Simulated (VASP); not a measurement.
# Ti2P (P-62m) in VASP: notebook

The runs below take Ti2P through single point, with PBEsol, LDA.

All numbers are computed with VASP 6.6.1; they aren't measurements. Logs are shortened: lines on timing, memory, paths and dates and some standing lists are left out, and cuts for length are marked.

**1. The cell of the first run**

It takes space group P-62m (No. 189, hexagonal). The conventional cell has a = 6.605 Å, b = 6.605 Å, c = 3.506 Å, α = 90.00°, β = 90.00°, γ = 120.00°. Ti (site symmetry m2m) has 5 P at 2.66 to 2.70 Å and 10 Ti at 2.84 to 3.46 Å within 3.5 Å. Within 3.2 Å of Ti (site symmetry m2m) lie 4 P at 2.43 to 2.51 Å and 8 Ti at 2.84 to 2.94 Å. Within 3.3 Å of P (site symmetry -6) lie 9 Ti at 2.51 to 2.66 Å. P (site symmetry -62m) has 9 Ti at 2.43 to 2.70 Å within 3.2 Å.

**2. Single point, PBEsol**

File INCAR:

```
SYSTEM = Ti2P
ALGO     = Normal         ! electronic algorithm
EDIFF    = 1E-7           ! SCF threshold, eV
ENCUT    = 520            ! plane-wave cutoff, eV
GGA      = PS             ! functional
ISIF     = 2              ! what is computed and relaxed
ISMEAR   = -1             ! smearing method
LASPH    = .True.         ! aspherical terms in the spheres
LCHARG   = .False.        ! write CHGCAR
LREAL    = .False.        ! projectors in reciprocal space
LWAVE    = .False.        ! write WAVECAR
NBANDS   = 54             ! bands
NELM     = 100            ! most SCF steps
PREC     = Accurate       ! precision mode
SIGMA    = 0.05           ! smearing width, eV
```

File KPOINTS:

```
k-points
0
Gamma
  5 5 8
  0 0 0
```

File POSCAR:

```
Ti2P
1.0
    6.6049653572      0.0000000000      0.0000000000
   -3.3024826786      5.7200677905      0.0000000000
    0.0000000000      0.0000000000      3.5063833500
Ti P
6 3
Direct
    0.0000000000      0.5916446400      0.0000000000
    0.4083553600      0.4083553600      0.0000000000
    0.5916446400      0.0000000000      0.0000000000
    0.7460274600      0.7460274600      0.5000000000
    0.2539725400      0.0000000000      0.5000000000
    0.0000000000      0.2539725400      0.5000000000
    0.3333333333      0.6666666667      0.5000000000
    0.6666666667      0.3333333333      0.5000000000
    0.0000000000      0.0000000000      0.0000000000
```

Potentials or basis: VASP PAW PBE potentials, release 64 (Ti_sv, P).

Started as:

```
> cat potpaw_PBE.64/Ti_sv/POTCAR potpaw_PBE.64/P/POTCAR > POTCAR
> mpirun -np 1 vasp_std > vasp.out
```

OUTCAR:

```text
SYSTEM = Ti2P
   EDIFF = 1E-7
   ENCUT = 520
   GGA = PS
   ISIF = 2
   ISMEAR = -1
   LASPH = .True.
   LREAL = .False.
   NELM = 100
   PREC = Accurate

 ion  position               nearest neighbor table
   1  0.000  0.592  0.000-   7 2.66   7 2.66   8 2.66   8 2.66   9 2.70   6 2.84   6 2.84
   2  0.408  0.408  0.000-   8 2.66   8 2.66   7 2.66   7 2.66   9 2.70   4 2.84   4 2.84
   3  0.592  0.000  0.000-   8 2.66   8 2.66   7 2.66   7 2.66   9 2.70   5 2.84   5 2.84
   4  0.746  0.746  0.500-   9 2.43   9 2.43   7 2.51   8 2.51   2 2.84   2 2.84   5 2.91   6 2.91

   5  0.254  0.000  0.500-   9 2.43   9 2.43   7 2.51   8 2.51   3 2.84   3 2.84   6 2.91   4 2.91

   6  0.000  0.254  0.500-   9 2.43   9 2.43   8 2.51   7 2.51   1 2.84   1 2.84   5 2.91   4 2.91

   7  0.333  0.667  0.500-   5 2.51   6 2.51   4 2.51   1 2.66   1 2.66   3 2.66   3 2.66   2 2.66
                             2 2.66
   8  0.667  0.333  0.500-   6 2.51   5 2.51   4 2.51   3 2.66   3 2.66   1 2.66   1 2.66   2 2.66
                             2 2.66
   9  0.000  0.000  0.000-   5 2.43   5 2.43   6 2.43   4 2.43   4 2.43   6 2.43   3 2.70   2 2.70
                             1 2.70

  LATTYP: Found a hexagonal cell.
 ALAT       =     6.6049653572
 C/A-ratio  =     0.5308708162

  Lattice vectors:

 A1 = (   6.6049653572,   0.0000000000,   0.0000000000)
 A2 = (  -3.3024826786,   5.7200677905,   0.0000000000)
 A3 = (   0.0000000000,   0.0000000000,   3.5063833500)

Analysis of symmetry for initial positions (statically):
=====================================================================
 Subroutine PRICEL returns:
 Original cell was already a primitive cell.

 Routine SETGRP: Setting up the symmetry group for a
 hexagonal supercell.

 Subroutine GETGRP returns: Found 12 space group operations
 (whereof 12 operations were pure point group operations)
 out of a pool of 24 trial point group operations.

The static configuration has the point symmetry D_3h.

Analysis of symmetry for dynamics (positions and initial velocities):
=====================================================================
 Subroutine PRICEL returns:
 Original cell was already a primitive cell.

 Routine SETGRP: Setting up the symmetry group for a
 hexagonal supercell.

 Subroutine GETGRP returns: Found 12 space group operations
 (whereof 12 operations were pure point group operations)
 out of a pool of 24 trial point group operations.

[... 119 lines left out ...]
   ISIF   =      2    stress and relaxation
   ISYM   =      2    0-nonsym 1-usesym 2-fastsym
   POTIM  = 0.5000    time-step for ionic-motion
   TEBEG  =    0.0;   TEEND  =   0.0 temperature during run
   PSTRESS=    0.0 pullay stress
   NELECT =      87.0000    total number of electrons
   NUPDOWN=      -1.0000    fix difference up-down
   EMIN   =  10.00;   EMAX   =-10.00  energy-range for DOS
   EFERMI =   0.00;   METHOD = LEGACY
   ISMEAR =    -1;   SIGMA  =   0.05  broadening in eV -4-tet -1-fermi 0-gaus
   EFERMI_NEDOS =   21; number of points for ismear=-14 and -15
   IALGO  =     38    algorithm
   IMIX   =      4    mixing-type and parameters
     AMIX     =   0.40;   BMIX     =  1.00
     AMIX_MAG =   1.60;   BMIX_MAG =  1.00
  volume/ion in A,a.u.               =      14.72        99.33
  Fermi-wavevector in a.u.,A,eV,Ry     =   1.422998  2.689076 27.550744  2.024923
  Thomas-Fermi vector in A             =   2.543642
   LORBIT       =      0    0 simple, 1 ext, 2 COOP (PROOUT), +10 PAW based schemes
   GGA     = PS    functional components
   LHFCALC =     F    Hartree Fock is set to
   AEXX    =    0.0000 exact exchange contribution
   IVDW    =     0    specifies the selected vdW correction
   LEPSILON=     F    determine dielectric tensor
   LRPA    =     F    only Hartree local field effects (RPA)
 non-spin polarized calculation
  energy-cutoff  :      520.00
  volume of cell :      132.47
 maximum number of plane-waves:      3631
 NGX is ok and might be reduce to    50
   NGX = 25   NGY = 25   NGZ = 13

 number of electron      86.9999996 magnetization

 Free energy of the ion-electron system (eV)
  ---------------------------------------------------
  ext. energy  EPLUGINS =         0.00000000
  ---------------------------------------------------
  free energy    TOTEN  =       -77.71161689 eV

  energy without entropy =      -77.64821625  energy(sigma->0) =      -77.67991657

 E-fermi :  10.0464     XC(G=0): -12.0856

 val. band max:       10.0307355660   @ k =   0.4000  -0.0000   0.2500
 cond. band min:      10.0699936003   @ k =   0.2000  -0.0000   0.3750
 fundamental gap:      0.0392580343
 Fermi energy:        10.0464199887

 k-point     1 :       0.0000    0.0000    0.0000
  band No.  band energies     occupation
      1     -46.7353      2.00000
      2     -46.7133      2.00000
      3     -46.7133      2.00000
      4     -46.4303      2.00000
      5     -46.4104      2.00000
      6     -46.4104      2.00000
[... 1357 lines left out ...]
     53      12.0206      0.00000
     54      12.0375      0.00000

 [... further k-points ...]

------------------------ aborting loop because EDIFF is reached ----------------------------------------

  FORCE on cell =-STRESS in cart. coord.  units (eV):
  Direction    XX          YY          ZZ          XY          YZ          ZX
  --------------------------------------------------------------------------------------
  -------------------------------------------------------------------------------------
  Total       -3.3339345     -3.3339345     -3.7230785      0.0000000      0.0000000      0.0000000
  in kB      -40.3214857    -40.3214857    -45.0278969      0.0000000      0.0000000      0.0000000
  external PRESSURE =     -41.8902894 kB  Pullay stress =       0.0000000 kB

 VOLUME and BASIS-vectors are now :
 -----------------------------------------------------------------------------
  energy-cutoff  :      520.00
  volume of cell :      132.47
      direct lattice vectors                 reciprocal lattice vectors
     6.604965357  0.000000000  0.000000000     0.151401248  0.087411551  0.000000000
    -3.302482679  5.720067790  0.000000000     0.000000000  0.174823103  0.000000000
     0.000000000  0.000000000  3.506383350     0.000000000  0.000000000  0.285194145

 POSITION                                       TOTAL-FORCE (eV/Angst)
 -----------------------------------------------------------------------------------
     -1.95390      3.38425      0.00000        -0.008101      0.014031      0.000000
      1.34859      2.33582      0.00000        -0.008101     -0.014031      0.000000
      3.90779      0.00000      0.00000         0.016201      0.000000     -0.000000
      2.46374      4.26733      1.75319         0.013048      0.022600      0.000000
      1.67748      0.00000      1.75319        -0.026097      0.000000      0.000000
     -0.83874      1.45274      1.75319         0.013048     -0.022600     -0.000000
     -0.00000      3.81338      1.75319        -0.000000      0.000000      0.000000
      3.30248      1.90669      1.75319        -0.000000      0.000000      0.000000
      0.00000      0.00000      0.00000        -0.000000      0.000000      0.000000
 -----------------------------------------------------------------------------------
    total drift:                               -0.000001     -0.000002      0.000001

  FREE ENERGIE OF THE ION-ELECTRON SYSTEM (eV)
  ---------------------------------------------------
  free  energy   TOTEN  =       -77.7116168904 eV

  energy  without entropy=      -77.6482162515  energy(sigma->0) =      -77.67991657
```

Run time: 5.3 min. Hardware: 1 thread of AMD EPYC 7R43 (Zen 3), shared host; peak memory 0.27 GiB.

Results:

- Free energy: -77.7116 eV
- Pressure: -4.2 GPa
- Largest force: 0.026 eV/Å

Forces on the atoms (eV/Å):
```
Ti  -0.008  0.014  0.000
Ti  -0.008 -0.014  0.000
Ti   0.016  0.000  0.000
Ti   0.013  0.023  0.000
Ti  -0.026  0.000  0.000
Ti   0.013 -0.023  0.000
P    0.000  0.000  0.000
P    0.000  0.000  0.000
P    0.000  0.000  0.000
```

Levels at points of the mesh, in eV from the Fermi level:
| k point | band 40 | band 41 | band 42 | band 43 | band 44 | band 45 | band 46 | band 47 |
| --- | --- | --- | --- | --- | --- | --- | --- | --- |
| (0.00, 0.00, 0.00) | -1.13 | -1.13 | -1.09 | -0.39 | -0.39 | 0.13 | 0.13 | 0.83 |
| (0.00, 0.00, 0.50) | -1.41 | -1.22 | -0.83 | -0.83 | -0.06 | 0.16 | 0.16 | 0.36 |

Caveat: the PAW data sets were made with another functional, which shifts forces and pressure a little.

**3. Single point, LDA**

File INCAR:

```
PREC     = Accurate       # precision mode
ENCUT    = 520            # plane-wave cutoff, eV
EDIFF    = 1E-6           # SCF threshold, eV
ISMEAR   = -1             # smearing method
SIGMA    = 0.05           # smearing width, eV
LREAL    = False          # projectors in reciprocal space
LASPH    = True           # aspherical terms in the spheres
NELM     = 80             # most SCF steps
ALGO     = Normal         # electronic algorithm
ISIF     = 2              # what is computed and relaxed
LWAVE    = False          # write WAVECAR
LCHARG   = False          # write CHGCAR
NBANDS   = 54             # bands
```

File KPOINTS:

```
regular mesh
0
Gamma
  5 5 8
```

POSCAR is that of step 2.

Potentials or basis: VASP PAW LDA potentials, release 64 (Ti_sv, P).

Started as:

```
> cat potpaw_LDA.64/Ti_sv/POTCAR potpaw_LDA.64/P/POTCAR > POTCAR
> mpirun -np 1 vasp_std > vasp.out
```

Run time: 4.6 min. Hardware: 1 thread of AMD EPYC 7R43 (Zen 3), shared host; peak memory 0.24 GiB.

The run converged. Its results:

```yaml
Free_energy: -79.9236 eV
Pressure: -8.2 GPa
Largest_force: 0.031 eV/Å
```

Forces in eV/Å, atoms in the order of the input:
```
Ti  -0.006  0.011  0.000
Ti  -0.006 -0.011  0.000
Ti   0.013  0.000  0.000
Ti   0.016  0.027  0.000
Ti  -0.031  0.000  0.000
Ti   0.016 -0.027  0.000
P    0.000  0.000  0.000
P    0.000  0.000  0.000
P    0.000  0.000  0.000
```

Stress tensor (GPa, compression positive):
```
-8.07  0.00  0.00
 0.00 -8.07  0.00
 0.00  0.00 -8.31
```

Levels at points of the mesh, in eV from the Fermi level:
```csv
k point,band 39,band 40,band 41,band 42,band 43,band 44,band 45,band 46,band 47,band 48
"(0.00, 0.00, 0.00)",-1.27,-1.12,-1.12,-1.06,-0.39,-0.39,0.12,0.12,0.83,0.97
"(0.00, 0.00, 0.50)",-1.36,-1.36,-1.21,-0.80,-0.80,-0.06,0.16,0.16,0.35,1.58
```
